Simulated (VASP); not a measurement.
# ScAg (Pm-3m) in VASP: notebook

One crystal, ScAg, is run at these levels: BLYP, PBEsol+rVV10, LDA; tasks: relaxation of the atoms, atomic charges, single point.

Everything below comes from runs of VASP 6.6.1. Logs are shortened: lines on timing, memory, paths and dates and some standing lists are left out, and cuts for length are marked.

## Step 1: The structure

It takes space group Pm-3m (No. 221, cubic). Conventional cell: a = 3.412 Å, b = 3.412 Å, c = 3.412 Å, α = 90.00°, β = 90.00°, γ = 90.00°. Ag (site symmetry m-3m) is surrounded by 8 Sc at 2.95 Å. Sc (site symmetry m-3m) is surrounded by 8 Ag at 2.95 Å.

## Step 2: Relaxation of the atoms, BLYP, spin-orbit coupling, no magnetisation (volume scaled by 1.08)

Input file run.py:

```python
from ase.calculators.vasp import Vasp
from ase.io import read
from ase.optimize import BFGS

atoms = read('ScAg.cif')
calc = Vasp(
    directory='calc',
    xc='blyp',
    pp='PBE',
    setups='minimal',
    prec='Accurate',
    encut=500,
    ediff=1e-06,
    ismear=-1,
    sigma=0.05,
    lreal=False,
    lasph=True,
    nelm=100,
    algo='Normal',
    isif=2,
    lwave=False,
    lcharg=False,
    lorbit=11,
    lsorbit=True,
    gga_compat=False,
    lmaxmix=4,
    kpts=[6, 6, 6],
    gamma=True,
)
atoms.calc = calc
opt = BFGS(atoms, trajectory='relax.traj')
converged = opt.run(fmax=0.02, steps=40)
print('converged:', converged)

print('energy (eV):', atoms.get_potential_energy())
print('free energy (eV):', atoms.get_potential_energy(force_consistent=True))
print('forces (eV/A):')
print(atoms.get_forces())
print('stress (eV/A^3, Voigt):', atoms.get_stress())
print('Fermi level (eV):', calc.get_fermi_level())
print('cell (A, degrees):', atoms.cell.cellpar())
print('volume (A^3):', atoms.get_volume())
print('scaled positions:')
print(atoms.get_scaled_positions())
```

Input file ScAg.cif:

```cif
data_ScAg
_cell_length_a 3.50066276
_cell_length_b 3.50066276
_cell_length_c 3.50066276
_cell_angle_alpha 90.00000000
_cell_angle_beta 90.00000000
_cell_angle_gamma 90.00000000
_space_group_name_H-M_alt 'P1'
_space_group_name_Hall 'P 1'
_space_group_IT_number 1
loop_
_space_group_symop_operation_xyz
'x,y,z'
loop_
_atom_site_label
_atom_site_type_symbol
_atom_site_symmetry_multiplicity
_atom_site_Wyckoff_symbol
_atom_site_fract_x
_atom_site_fract_y
_atom_site_fract_z
_atom_site_occupancy
Ag1 Ag 1 a 0.0000000000 0.0000000000 0.0000000000 1
Sc1 Sc 1 a 0.5000000000 0.5000000000 0.5000000000 1
```

Potentials or basis: VASP PAW PBE potentials, release 64 (Ag, Sc_sv).

Run with:

```sh
python run.py
```

What it wrote:

```text
Step     Time          Energy          fmax
BFGS:    0 --:--:--       -8.103534        0.000000
converged: True
energy (eV): -8.09810125
free energy (eV): -8.10353448
forces (eV/A):
[[0. 0. 0.]
 [0. 0. 0.]]
stress (eV/A^3, Voigt): [4.76960632e-03 4.76960632e-03 4.76960632e-03 4.33410394e-08
 4.43896129e-08 4.33410394e-08]
Fermi level (eV): 6.14770436
cell (A, degrees): [ 3.50066276  3.50066276  3.50066276 90.         90.         90.        ]
volume (A^3): 42.899361042424694
scaled positions:
[[0.  0.  0. ]
 [0.5 0.5 0.5]]
```

OUTCAR:

```text
ENCUT = 500.000000
   EDIFF = 1.00e-06
   GGA = B5
   PREC = Accurate
   ISIF = 2
   ISMEAR = -1
   LORBIT = 11
   NELM = 100
   LASPH = .TRUE.
   LSORBIT = .TRUE.
   LREAL = .FALSE.

 ion  position               nearest neighbor table
   1  0.000  0.000  0.000-   2 3.03   2 3.03   2 3.03   2 3.03   2 3.03   2 3.03   2 3.03   2 3.03

   2  0.500  0.500  0.500-   1 3.03   1 3.03   1 3.03   1 3.03   1 3.03   1 3.03   1 3.03   1 3.03

  LATTYP: Found a simple cubic cell.
 ALAT       =     3.5006627600

  Lattice vectors:

 A1 = (   3.5006627600,   0.0000000000,   0.0000000000)
 A2 = (   0.0000000000,   3.5006627600,   0.0000000000)
 A3 = (   0.0000000000,   0.0000000000,   3.5006627600)

Analysis of symmetry for initial positions (statically):
=====================================================================
 Subroutine PRICEL returns:
 Original cell was already a primitive cell.

 Routine SETGRP: Setting up the symmetry group for a
 simple cubic supercell.

 Subroutine GETGRP returns: Found 48 space group operations
 (whereof 48 operations were pure point group operations)
 out of a pool of 48 trial point group operations.

The static configuration has the point symmetry O_h .

Analysis of symmetry for dynamics (positions and initial velocities):
=====================================================================
 Subroutine PRICEL returns:
 Original cell was already a primitive cell.

 Routine SETGRP: Setting up the symmetry group for a
 simple cubic supercell.

 Subroutine GETGRP returns: Found 48 space group operations
 (whereof 48 operations were pure point group operations)
 out of a pool of 48 trial point group operations.

The dynamic configuration has the point symmetry O_h .

Analysis of structural, dynamic, and magnetic symmetry:
=====================================================================
 Subroutine PRICEL returns:
 Original cell was already a primitive cell.

 Routine SETGRP: Setting up the symmetry group for a
 simple cubic supercell.

 Subroutine GETGRP returns: Found  6 space group operations
 (whereof  6 operations were pure point group operations)
 out of a pool of 48 trial point group operations.

The overall configuration has the point symmetry S_6 .

 Subroutine INISYM returns: Found  6 space group operations
 (whereof  6 operations are pure point group operations),
 and found     1 'primitive' translations

----------------------------------------------------------------------------------------

                                     Primitive cell

  volume of cell :      42.8994

  direct lattice vectors                    reciprocal lattice vectors
     3.500662760  0.000000000  0.000000000     0.285660193  0.000000000  0.000000000
     0.000000000  3.500662760  0.000000000     0.000000000  0.285660193  0.000000000
     0.000000000  0.000000000  3.500662760     0.000000000  0.000000000  0.285660193

[... 127 lines left out ...]
  ext. energy  EPLUGINS =         0.00000000
  ---------------------------------------------------
  free energy    TOTEN  =        -8.10353448 eV

  energy without entropy =       -8.09266802  energy(sigma->0) =       -8.09810125

 E-fermi :   6.1477     XC(G=0): -10.1601

 val. band max:        6.0729733506   @ k =  -0.3333   0.3333   0.1667
 cond. band min:       6.2728916442   @ k =   0.5000   0.5000   0.0000
 fundamental gap:      0.1999182936
 Fermi energy:         6.1477043591

 k-point     1 :       0.0000    0.0000    0.0000
  band No.  band energies     occupation
      1     -43.9555      1.00000
      2     -43.9553      1.00000
      3     -22.9882      1.00000
      4     -22.9881      1.00000
      5     -22.4840      1.00000
      6     -22.4840      1.00000
[... 829 lines left out ...]
     31       9.2595      0.00000
     32       9.2595      0.00000

 [... further k-points ...]

------------------------ aborting loop because EDIFF is reached ----------------------------------------

  FORCE on cell =-STRESS in cart. coord.  units (eV):
  Direction    XX          YY          ZZ          XY          YZ          ZX
  --------------------------------------------------------------------------------------
  -------------------------------------------------------------------------------------
  Total       -0.2046130     -0.2046130     -0.2046130     -0.0000019     -0.0000019     -0.0000019
  in kB       -7.6417517     -7.6417517     -7.6417517     -0.0000711     -0.0000711     -0.0000711
  external PRESSURE =      -7.6417517 kB  Pullay stress =       0.0000000 kB

 VOLUME and BASIS-vectors are now :
 -----------------------------------------------------------------------------
  energy-cutoff  :      500.00
  volume of cell :       42.90
      direct lattice vectors                 reciprocal lattice vectors
     3.500662760  0.000000000  0.000000000     0.285660193  0.000000000  0.000000000
     0.000000000  3.500662760  0.000000000     0.000000000  0.285660193  0.000000000
     0.000000000  0.000000000  3.500662760     0.000000000  0.000000000  0.285660193

 POSITION                                       TOTAL-FORCE (eV/Angst)
 -----------------------------------------------------------------------------------
      0.00000      0.00000      0.00000         0.000000      0.000000      0.000000
      1.75033      1.75033      1.75033         0.000000      0.000000      0.000000
 -----------------------------------------------------------------------------------
    total drift:                                0.000000      0.000000      0.000000

  FREE ENERGIE OF THE ION-ELECTRON SYSTEM (eV)
  ---------------------------------------------------
  free  energy   TOTEN  =        -8.1035344796 eV

  energy  without entropy=       -8.0926680237  energy(sigma->0) =       -8.09810125

 Spin-Orbit-Coupling matrix elements

 Ion:    1  E_soc:     -0.0596946
 l=   1
     0.0000000    -0.0029802    -0.0029802
    -0.0029802     0.0000000    -0.0029802
    -0.0029802    -0.0029802     0.0000000
 l=   2
     0.0000000    -0.0014397     0.0000000    -0.0014397    -0.0055291
    -0.0014397     0.0000000    -0.0041469    -0.0014397    -0.0013823
     0.0000000    -0.0041469     0.0000000    -0.0041469     0.0000000
    -0.0014397    -0.0014397    -0.0041469     0.0000000    -0.0013823
    -0.0055291    -0.0013823     0.0000000    -0.0013823     0.0000000
 l=   3
     0.0000000     0.0000000     0.0000000     0.0000000     0.0000000     0.0000000     0.0000000
     0.0000000     0.0000000     0.0000000     0.0000000     0.0000000     0.0000000     0.0000000
     0.0000000     0.0000000     0.0000000     0.0000000     0.0000000     0.0000000     0.0000000
     0.0000000     0.0000000     0.0000000     0.0000000     0.0000000     0.0000000     0.0000000
     0.0000000     0.0000000     0.0000000     0.0000000     0.0000000     0.0000000     0.0000000
     0.0000000     0.0000000     0.0000000     0.0000000     0.0000000     0.0000000     0.0000000
     0.0000000     0.0000000     0.0000000     0.0000000     0.0000000     0.0000000     0.0000000

 Ion:    2  E_soc:     -0.0067671
 l=   1
     0.0000000    -0.0011599    -0.0011599
    -0.0011599     0.0000000    -0.0011599
    -0.0011599    -0.0011599     0.0000000
 l=   2
     0.0000000     0.0000049     0.0000000     0.0000049     0.0000271
     0.0000049     0.0000000     0.0000203     0.0000049     0.0000068
     0.0000000     0.0000203     0.0000000     0.0000203     0.0000000
     0.0000049     0.0000049     0.0000203     0.0000000     0.0000068
     0.0000271     0.0000068     0.0000000     0.0000068     0.0000000
 l=   3
     0.0000000     0.0000000     0.0000000     0.0000000     0.0000000     0.0000000     0.0000000
     0.0000000     0.0000000     0.0000000     0.0000000     0.0000000     0.0000000     0.0000000
     0.0000000     0.0000000     0.0000000     0.0000000     0.0000000     0.0000000     0.0000000
     0.0000000     0.0000000     0.0000000     0.0000000     0.0000000     0.0000000     0.0000000
     0.0000000     0.0000000     0.0000000     0.0000000     0.0000000     0.0000000     0.0000000
     0.0000000     0.0000000     0.0000000     0.0000000     0.0000000     0.0000000     0.0000000
     0.0000000     0.0000000     0.0000000     0.0000000     0.0000000     0.0000000     0.0000000

 total charge

# of ion       s       p       d       tot
------------------------------------------
    1        0.547   0.319   9.064   9.931
    2        2.229   6.097   0.975   9.300
--------------------------------------------------
tot          2.776   6.416  10.039  19.231

 magnetization (x)

# of ion       s       p       d       tot
------------------------------------------
    1       -0.000  -0.000  -0.000  -0.000
    2        0.000   0.000  -0.000   0.000
--------------------------------------------------
tot         -0.000   0.000  -0.000  -0.000

 magnetization (y)

# of ion       s       p       d       tot
------------------------------------------
    1       -0.000  -0.000  -0.000  -0.000
    2        0.000   0.000  -0.000   0.000
--------------------------------------------------
tot         -0.000   0.000  -0.000  -0.000

 magnetization (z)

# of ion       s       p       d       tot
------------------------------------------
    1       -0.000  -0.000  -0.000  -0.000
    2        0.000   0.000  -0.000   0.000
--------------------------------------------------
tot         -0.000   0.000  -0.000  -0.000
```

INCAR:

```text
AGGAC = 1.000000
AGGAX = 1.000000
ALDAC = 0.000000
ENCUT = 500.000000
SIGMA = 0.050000
ALDAX = 1.000000
EDIFF = 1.00e-06
ALGO = Normal
GGA = B5
PREC = Accurate
ISIF = 2
ISMEAR = -1
LMAXMIX = 4
LORBIT = 11
NELM = 100
LASPH = .TRUE.
LCHARG = .FALSE.
LWAVE = .FALSE.
LSORBIT = .TRUE.
GGA_COMPAT = .FALSE.
LREAL = .FALSE.
```

Run time: 90 s. Hardware: 1 thread of Intel Xeon 6975P-C (Granite Rapids), shared host; peak memory 0.28 GiB.

What came out:

- Free energy: -8.1035 eV
- Pressure after relaxing: -0.8 GPa
- Valence electrons inside the program's atomic spheres: Ag 9.93; Sc 9.30

Final structure:
```
CELL_PARAMETERS angstrom
3.50066 0.00000 0.00000
0.00000 3.50066 0.00000
0.00000 0.00000 3.50066
ATOMIC_POSITIONS crystal
Ag 0.00000 0.00000 0.00000
Sc 0.50000 0.50000 0.50000
```

Caveat: the relaxation stopped at its first step, so nothing moved; the PAW data sets were made with another functional, which shifts forces and pressure a little.

[end of part 1 of 2]
